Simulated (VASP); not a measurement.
# TbO2: the band gap up a ladder of functionals, part 3 of 8

Aim: the band gap of TbO2 at many levels of theory on one cell, with the cost of each. LASPH is on for some levels and off for others; the table marks which. The start is a cell from a database of measured crystal structures.

VASP 6.6.1, plane waves and PAW; the level of theory is named at each step.

So far. Step 2 (Magnetic order: ferromagnetic): The run ends ferromagnetic with a largest moment of 6.40 μB, and the mesh shows no gap.

### 5. Bands with LDA

This step: LDA, spin-polarised from a ferromagnetic start (one magnetic atom a cell); plane waves and PAW (Tb, O) (VASP 6.6.1).

System of this step: TbO2. It takes space group Fm-3m (No. 225, cubic). Conventional cell: a = 5.220 Å, b = 5.220 Å, c = 5.220 Å, α = 90.00°, β = 90.00°, γ = 90.00°. Nearest to Tb lie 8 O at 2.26 Å. Nearest to O lie 4 Tb at 2.26 Å. Farther neighbours and most contacts between anions are not listed.

Levels along the symmetry lines show where the bands peak and cross; KPOINTS_OPT computes them in the converged potential. LDA, the lowest rung, knows the local density alone.

File INCAR:

```
SYSTEM = TbO2
PREC = Accurate
ENCUT = 520
EDIFF = 1E-06
NELM = 150
ISMEAR = 0
SIGMA = 0.02
LREAL = .FALSE.
ALGO = Normal
GGA = CA
NBANDS = 34
ISPIN = 2
MAGMOM = 6 0 0
LMAXMIX = 6
AMIX = 0.2
BMIX = 1E-04
AMIX_MAG = 0.8
BMIX_MAG = 1E-04
LORBIT = 11
LWAVE = .FALSE.
LCHARG = .FALSE.
KPAR = 8
```

File POSCAR:

```
TbO2
1.0
    0.0000000000      2.6100000000      2.6100000000
    2.6100000000      0.0000000000      2.6100000000
    2.6100000000      2.6100000000      0.0000000000
Tb O
1 2
Direct
    0.0000000000      0.0000000000      0.0000000000
    0.2500000000      0.2500000000      0.2500000000
    0.7500000000      0.7500000000      0.7500000000
```

File KPOINTS:

```
Automatic mesh
0
Gamma
5 5 5
0 0 0
```

File KPOINTS_OPT:

```
Line mode
16
Line-mode
Reciprocal
  0.00000000   0.00000000   0.00000000 GAMMA
  0.50000000   0.00000000   0.50000000 X

  0.50000000   0.00000000   0.50000000 X
  0.50000000   0.25000000   0.75000000 W

  0.50000000   0.25000000   0.75000000 W
  0.37500000   0.37500000   0.75000000 K

  0.37500000   0.37500000   0.75000000 K
  0.00000000   0.00000000   0.00000000 GAMMA

  0.00000000   0.00000000   0.00000000 GAMMA
  0.50000000   0.50000000   0.50000000 L

  0.50000000   0.50000000   0.50000000 L
  0.62500000   0.25000000   0.62500000 U

  0.62500000   0.25000000   0.62500000 U
  0.50000000   0.25000000   0.75000000 W

  0.50000000   0.25000000   0.75000000 W
  0.50000000   0.50000000   0.50000000 L

  0.50000000   0.50000000   0.50000000 L
  0.37500000   0.37500000   0.75000000 K

  0.62500000   0.25000000   0.62500000 U
  0.50000000   0.00000000   0.50000000 X
```

The projector-augmented-wave data sets are Tb and O (PBE family, release 64).

Run with:

```sh
$ mpirun -np 8 vasp_std
```

Numbers of over 12 decimals in the logs are rounded to 6 here.

The program printed:

```text
[banner, memory and clock lines left out]
running    8 mpi-ranks, on    1 nodes
 distrk:  each k-point on    1 cores,    8 groups
 distr:  one band on    1 cores,    1 groups

 POSCAR found type information on POSCAR TbO
 POSCAR found :  2 types and       3 ions
 [... a notice as in an earlier step ...]

 [... a notice as in an earlier step ...]

 LDA part: xc-table for (Slater(with rela. corr.)+CA(PZ))
 , standard interpolation
 POSCAR, INCAR and KPOINTS ok, starting setup
 FFT: planning ... GRIDC
 FFT: planning ... GRID_SOFT
 FFT: planning ... GRID
 WAVECAR not read
 entering main loop
       N       E                     dE             d eps       ncg     rms          rms(c)
DAV:   1     0.207388655394E+03    0.20739E+03   -0.11435E+04  2046   0.461E+03
DAV:   2    -0.105428846876E+02   -0.21793E+03   -0.17774E+03  1890   0.477E+02
DAV:   3    -0.347359782690E+02   -0.24193E+02   -0.23438E+02  1632   0.112E+02
DAV:   4    -0.376534793467E+02   -0.29175E+01   -0.28906E+01  2600   0.247E+01
DAV:   5    -0.378041353512E+02   -0.15066E+00   -0.15050E+00  2136   0.737E+00    0.583E+01
DAV:   6    -0.304207244959E+02    0.73834E+01   -0.11500E+01  1856   0.106E+02    0.107E+02
DAV:   7    -0.306674910436E+02   -0.24677E+00   -0.22453E+00  1974   0.110E+01    0.125E+02
DAV:   8    -0.490827798792E+02   -0.18415E+02   -0.73122E+01  1812   0.151E+02    0.312E+02
DAV:   9    -0.352383764053E+02    0.13844E+02   -0.84190E+01  1700   0.201E+02    0.173E+02
DAV:  10    -0.416001408102E+02   -0.63618E+01   -0.71179E+01  1656   0.159E+02    0.263E+02
DAV:  11    -0.322773413406E+02    0.93228E+01   -0.59717E+00  1974   0.416E+01    0.154E+02
DAV:  12    -0.405388080749E+02   -0.82615E+01   -0.64336E+00  2174   0.552E+01    0.184E+02
DAV:  13    -0.408332920784E+02   -0.29448E+00   -0.21954E-01  1808   0.251E+00    0.204E+02
DAV:  14    -0.309745610998E+02    0.98587E+01   -0.24410E+01  1882   0.930E+01    0.820E+01
DAV:  15    -0.309746762031E+02   -0.11510E-03   -0.58351E-01  1998   0.619E+00    0.324E+01
DAV:  16    -0.307687464032E+02    0.20593E+00   -0.23978E-01  2438   0.127E+01    0.305E+01
DAV:  17    -0.309507443356E+02   -0.18200E+00   -0.18294E-01  2012   0.225E+01    0.186E+01
DAV:  18    -0.309867124596E+02   -0.35968E-01   -0.10889E-01  2214   0.779E+00    0.151E+01
DAV:  19    -0.307854130442E+02    0.20130E+00   -0.88342E-02  1880   0.193E+01    0.953E+00
DAV:  20    -0.307334683655E+02    0.51945E-01   -0.50036E-02  2150   0.105E+01    0.104E+01
DAV:  21    -0.307275524196E+02    0.59159E-02   -0.12612E-02  2574   0.319E+00    0.109E+01
DAV:  22    -0.307262296439E+02    0.13228E-02   -0.66901E-03  2592   0.198E+00    0.953E+00
DAV:  23    -0.307290711765E+02   -0.28415E-02   -0.24398E-03  2406   0.249E+00    0.747E+00
DAV:  24    -0.307285174416E+02    0.55373E-03   -0.75003E-04  2466   0.702E-01    0.786E+00
DAV:  25    -0.307268476594E+02    0.16698E-02   -0.39312E-04  2102   0.109E+00    0.724E+00
DAV:  26    -0.307273606901E+02   -0.51303E-03   -0.11768E-04  2364   0.350E-01    0.641E+00
DAV:  27    -0.307276252505E+02   -0.26456E-03   -0.24763E-04  2104   0.408E-01    0.394E+00
DAV:  28    -0.307267631331E+02    0.86212E-03   -0.46048E-04  1904   0.917E-01    0.214E+00
DAV:  29    -0.307262352674E+02    0.52787E-03   -0.87732E-04  2136   0.107E+00    0.273E+00
DAV:  30    -0.307261193164E+02    0.11595E-03   -0.69194E-04  2486   0.882E-01    0.284E+00
DAV:  31    -0.307259655121E+02    0.15380E-03   -0.24682E-04  2100   0.588E-01    0.351E+00
DAV:  32    -0.307260550905E+02   -0.89578E-04   -0.26996E-05  2360   0.181E-01    0.407E+00
DAV:  33    -0.307260982469E+02   -0.43156E-04   -0.26794E-05  2198   0.147E-01    0.429E+00
DAV:  34    -0.307260932265E+02    0.50204E-05   -0.13868E-05  2108   0.179E-01    0.407E+00
DAV:  35    -0.307261017225E+02   -0.84960E-05   -0.89089E-06  1698   0.152E-01    0.384E+00
DAV:  36    -0.307261216291E+02   -0.19907E-04   -0.91565E-06  1630   0.574E-02    0.320E+00
DAV:  37    -0.307261103747E+02    0.11254E-04   -0.56596E-06  1516   0.129E-01    0.252E+00
DAV:  38    -0.307261005546E+02    0.98200E-05   -0.18186E-05  1990   0.182E-01    0.161E+00
DAV:  39    -0.307261023813E+02   -0.18266E-05   -0.77121E-06  1724   0.105E-01    0.909E-01
DAV:  40    -0.307261056236E+02   -0.32423E-05   -0.26909E-06  1230   0.556E-02    0.491E-01
DAV:  41    -0.307261042529E+02    0.13707E-05   -0.53278E-07  1020   0.201E-02    0.219E-01
DAV:  42    -0.307260995561E+02    0.46968E-05   -0.30481E-06  1066   0.822E-02    0.860E-02
DAV:  43    -0.307260996650E+02   -0.10888E-06   -0.61417E-07   756   0.132E-02
   1 F= -.30726100E+02 E0= -.30726100E+02  d E =-.171026E-22  mag=     7.0008
 Start KPOINTS_OPT (optional k-point list driver)
k-point batch [1-10\160]
       N       E                     dE             ncg
DAV:   1    -0.247007936163E+03   -0.34653E+04     2046
DAV:   2    -0.225153263423E+04   -0.20045E+04     1866
DAV:   3    -0.248241273418E+04   -0.23088E+03     1546
DAV:   4    -0.250962117233E+04   -0.27208E+02     2570
DAV:   5    -0.251113220999E+04   -0.15110E+01     2134
DAV:   6    -0.251125739515E+04   -0.12519E+00     2396
DAV:   7    -0.251126120861E+04   -0.38135E-02     2040
DAV:   8    -0.251126138116E+04   -0.17255E-03     2372
DAV:   9    -0.251126138580E+04   -0.46393E-05     1896
DAV:  10    -0.251126138595E+04   -0.15563E-06     1222
[...]
k-point batch [151-160\160]
       N       E                     dE             ncg
DAV:   1    -0.326187370707E+03   -0.12536E+05     2052
DAV:   2    -0.219945078661E+04   -0.18733E+04     1778
DAV:   3    -0.243948255408E+04   -0.24003E+03     1478
DAV:   4    -0.246874088746E+04   -0.29258E+02     2438
DAV:   5    -0.247130782221E+04   -0.25669E+01     2216
DAV:   6    -0.247147946584E+04   -0.17164E+00     2382
DAV:   7    -0.247148614899E+04   -0.66831E-02     2080
DAV:   8    -0.247148648367E+04   -0.33469E-03     2368
DAV:   9    -0.247148650026E+04   -0.16585E-04     2048
DAV:  10    -0.247148650079E+04   -0.52625E-06     1352
```

Wall time 45 s (8 MPI ranks of Intel Xeon Platinum 8488C (Sapphire Rapids), shared host); peak memory 1.8 GiB; 5.9 min of CPU time.

From OUTCAR (step 5):

```text
   k-points           NKPTS =     10   k-points in BZ     NKDIM =     10   number of bands    NBANDS=     34

   NELECT =      31.0000    total number of electrons

 E-fermi :   2.5585

 spin component 1
 k-point     1 :       0.0000    0.0000    0.0000
  band No.  band energies     occupation
    ...
     15      -1.8425      1.00000
     16      -1.5405      1.00000
     17       2.0934      1.00000
     18       2.0934      1.00000
     19       2.0934      1.00000
     20       7.8143      0.00000
     21       7.8143      0.00000
     22       8.7957      0.00000
     23      14.1215      0.00000
     24      14.1215      0.00000
    ...

 k-point     2 :       0.2000    0.0000    0.0000
  band No.  band energies     occupation
    ...
     15      -1.6318      1.00000
     16      -0.8621      1.00000
     17       1.3391      1.00000
     18       1.6636      1.00000
     19       1.6636      1.00000
     20       8.2825      0.00000
     21       8.2825      0.00000
     22       9.8072      0.00000
     23      13.1188      0.00000
     24      13.6478      0.00000
    ...

  Total        0.1693061      0.1693061      0.1693061     -0.0000000     -0.0000000      0.0000000
  in kB        7.6283678      7.6283678      7.6283678     -0.0000000     -0.0000000      0.0000000
  external PRESSURE =       7.6283678 kB  Pullay stress =       0.0000000 kB

 POSITION                                       TOTAL-FORCE (eV/Angst)
 -----------------------------------------------------------------------------------
      0.00000      0.00000      0.00000        -0.000000      0.000000      0.000000
      1.30500      1.30500      1.30500        -0.000000     -0.000000      0.000000
      3.91500      3.91500      3.91500         0.000000      0.000000     -0.000000
 -----------------------------------------------------------------------------------
    total drift:                               -0.000000     -0.000000      0.000000

  FREE ENERGIE OF THE ION-ELECTRON SYSTEM (eV)
  ---------------------------------------------------
  free  energy   TOTEN  =       -30.7260996650 eV

  energy  without entropy=      -30.7260996650  energy(sigma->0) =      -30.72609967

 magnetization (x)
# of ion       s       p       d       f       tot
--------------------------------------------------
    1       -0.002  -0.033   0.026   6.174   6.165
    2        0.006   0.303   0.000   0.000   0.309
    3        0.006   0.303   0.000   0.000   0.309
--------------------------------------------------
tot          0.011   0.572   0.026   6.174   6.784

[... 6 parts as in an earlier step ...]

[... 15 further parts left out ...]
```

The cell holds one magnetic atom, so no antiferromagnetic order fits into it. Without U or exact exchange the f electrons of Tb come out too delocalised, which can shrink the cell and pin f bands at the Fermi level. Spin-orbit coupling is off here; with elements this heavy it splits and shifts levels by tenths of an eV or more. Direct gaps are counted within one spin. The valence top and the conduction bottom belong to opposite spins. The PAW data sets were made with PBE, a small mismatch for LDA.

This step gave:

| Property | Result |
| --- | --- |
| SCF cycles | 43 |
| bands | 34 |
| irreducible k-points | 10 |
| free energy (TOTEN) | -30.73 eV |
| Fermi energy | 2.558 eV |
| pressure | 0.7628 GPa |
| moment of the cell, from the last line of the log | 7.001 μB |
| metallic | no |
| least gap on mesh and path | 0.1435 eV |
| least direct gap on mesh and path | 0.6504 eV |
| valence top at k | 0.5, 0, 0.5 |
| conduction bottom at k | 0.5, 0.5, 0.5 |

Spin up. Electronic bands along the path, in eV, zero at the valence-band top; v1 is the highest filled band, c1 the lowest empty one:

```
          point     v4     v3     v2     v1    c1    c2    c3
              Γ  -4.06  -0.42  -0.42  -0.42  5.30  5.30  6.28
0.53 of the way  -3.27  -2.24  -0.55  -0.55  5.63  6.23  8.77
              X  -2.31  -1.44  -1.44   0.00  4.89  7.23  7.86
0.53 of the way  -2.20  -1.61  -1.37  -0.09  5.24  7.03  8.00
              W  -1.93  -1.93  -1.30  -0.17  5.61  6.75  8.40
0.53 of the way  -2.15  -1.94  -1.17  -0.23  5.43  6.86  8.21
              K  -2.33  -1.99  -1.10  -0.26  5.28  6.95  8.17
0.47 of the way  -2.26  -2.22  -1.75  -0.46  5.66  6.29  8.09
              Γ  -4.06  -0.42  -0.42  -0.42  5.30  5.30  6.28
0.47 of the way  -3.14  -1.38  -0.95  -0.95  5.86  5.86  7.46
              L  -2.42  -1.83  -1.20  -1.20  6.05  6.05  8.44
0.47 of the way  -2.91  -1.47  -1.25  -0.98  5.65  6.39  8.41
              U  -2.33  -1.99  -1.10  -0.26  5.28  6.95  8.17
0.47 of the way  -2.15  -1.94  -1.17  -0.23  5.43  6.86  8.21
              W  -1.93  -1.93  -1.30  -0.17  5.61  6.75  8.40
0.53 of the way  -2.92  -1.53  -1.08  -0.98  5.63  6.42  8.41
              L  -2.42  -1.83  -1.20  -1.20  6.05  6.05  8.44
0.53 of the way  -2.98  -1.54  -1.11  -0.94  5.58  6.47  8.41
              K  -2.33  -1.99  -1.10  -0.26  5.28  6.95  8.17
      jump to U  -2.33  -1.99  -1.10  -0.26  5.28  6.95  8.17
0.53 of the way  -2.32  -1.57  -1.35  -0.05  5.03  7.16  7.91
              X  -2.31  -1.44  -1.44   0.00  4.89  7.23  7.86
```

Of the projections kept (Tb, O), the largest for each band there; the rest of the weight can lie on other orbitals:

```
point       v4      v3      v2      v1       c1       c2       c3
    Γ  Tb 0.99  O 0.89  O 0.89  O 0.89  Tb 1.00  Tb 1.00   O 0.61
    X   O 0.74  O 0.88  O 0.88  O 0.89  Tb 0.67  Tb 1.00  Tb 0.84
    W   O 0.82  O 0.82  O 0.87  O 0.89  Tb 0.59  Tb 0.94  Tb 0.85
    K   O 0.74  O 0.83  O 0.89  O 0.88  Tb 0.67  Tb 0.91  Tb 0.82
    Γ  Tb 0.99  O 0.89  O 0.89  O 0.89  Tb 1.00  Tb 1.00   O 0.61
    L   O 0.92  O 0.73  O 0.83  O 0.83  Tb 0.94  Tb 0.94  Tb 0.86
```

Spin down. Electronic bands along the path, in eV, zero at the valence-band top; v1 is the highest filled band, c1 the lowest empty one:

```
          point     v4     v3     v2     v1    c1    c2    c3    c4
              Γ  -4.34  -1.07  -1.07  -1.07  0.37  0.37  0.37  0.49
0.53 of the way  -3.33  -2.43  -0.75  -0.75  0.28  0.40  0.40  0.44
              X  -2.20  -1.00  -0.87  -0.87  0.21  0.22  0.22  0.31
0.53 of the way  -2.04  -1.19  -1.06  -0.78  0.21  0.23  0.28  0.38
              W  -1.67  -1.67  -1.09  -0.73  0.19  0.26  0.26  0.48
0.53 of the way  -1.96  -1.59  -1.12  -0.63  0.19  0.25  0.30  0.45
              K  -2.19  -1.61  -1.14  -0.56  0.20  0.25  0.36  0.37
0.47 of the way  -2.43  -2.24  -1.74  -0.64  0.27  0.33  0.41  0.59
              Γ  -4.34  -1.07  -1.07  -1.07  0.37  0.37  0.37  0.49
0.47 of the way  -3.22  -1.48  -1.24  -1.24  0.34  0.34  0.37  0.57
              L  -2.08  -1.86  -1.44  -1.44  0.14  0.26  0.26  0.37
0.47 of the way  -2.75  -1.66  -1.53  -0.74  0.17  0.26  0.32  0.39
              U  -2.19  -1.61  -1.14  -0.56  0.20  0.25  0.36  0.37
0.47 of the way  -1.96  -1.59  -1.12  -0.63  0.19  0.25  0.30  0.45
              W  -1.67  -1.67  -1.09  -0.73  0.19  0.26  0.26  0.48
0.53 of the way  -2.66  -1.57  -1.53  -0.68  0.17  0.26  0.33  0.40
              L  -2.08  -1.86  -1.44  -1.44  0.14  0.26  0.26  0.37
0.53 of the way  -2.83  -1.57  -1.56  -0.67  0.17  0.26  0.33  0.39
              K  -2.19  -1.61  -1.14  -0.56  0.20  0.25  0.36  0.37
      jump to U  -2.19  -1.61  -1.14  -0.56  0.20  0.25  0.36  0.37
0.53 of the way  -2.20  -1.06  -1.04  -0.77  0.21  0.23  0.27  0.31
              X  -2.20  -1.00  -0.87  -0.87  0.21  0.22  0.22  0.31
```

Of the projections kept (Tb, O), the largest for each band there; the rest of the weight can lie on other orbitals:

```
point      v4       v3       v2       v1       c1       c2       c3       c4
    Γ  O 0.79  Tb 0.51  Tb 0.51  Tb 0.51  Tb 1.00  Tb 1.00  Tb 1.00  Tb 0.99
    X  O 0.74  Tb 0.56   O 0.88   O 0.88  Tb 1.00  Tb 1.00  Tb 1.00  Tb 1.00
    W  O 0.76   O 0.76  Tb 0.52   O 0.87  Tb 1.00  Tb 1.00  Tb 1.00  Tb 0.98
    K  O 0.75   O 0.80  Tb 0.50   O 0.80  Tb 1.00  Tb 1.00  Tb 0.94  Tb 0.96
    Γ  O 0.79  Tb 0.51  Tb 0.51  Tb 0.51  Tb 1.00  Tb 1.00  Tb 1.00  Tb 0.99
    L  O 0.70   O 0.93   O 0.62   O 0.62  Tb 1.00  Tb 1.00  Tb 1.00  Tb 1.00
```

Spin moment in the PAW sphere by atom:

```
atom  spin moment in the PAW sphere (μB)
 Tb1                                6.17
  O2                                0.31
  O3                                0.31
```

The gap is 0.14 eV, between states of opposite spin.

[end of part 3 of 8]

[Lines on the potential files, build, host, timing and source positions are cut from VASP's logs without a mark.]

[Logs are printed without paths, hosts, clocks, repeated set-up lines and the standing remarks that a program may print on its own settings, such as how far it seeks lower states.]

[Hosts, paths, dates, database ids (printed as entryN), source tags and the programs' standing remarks are cut or masked in the printed files.]

[A measured line is paired with the nearest computed mode of its activity, which favours agreement.]

[In band tables of VASP the shares of atoms and orbitals are scaled to a sum of 1 inside the atoms' spheres.]
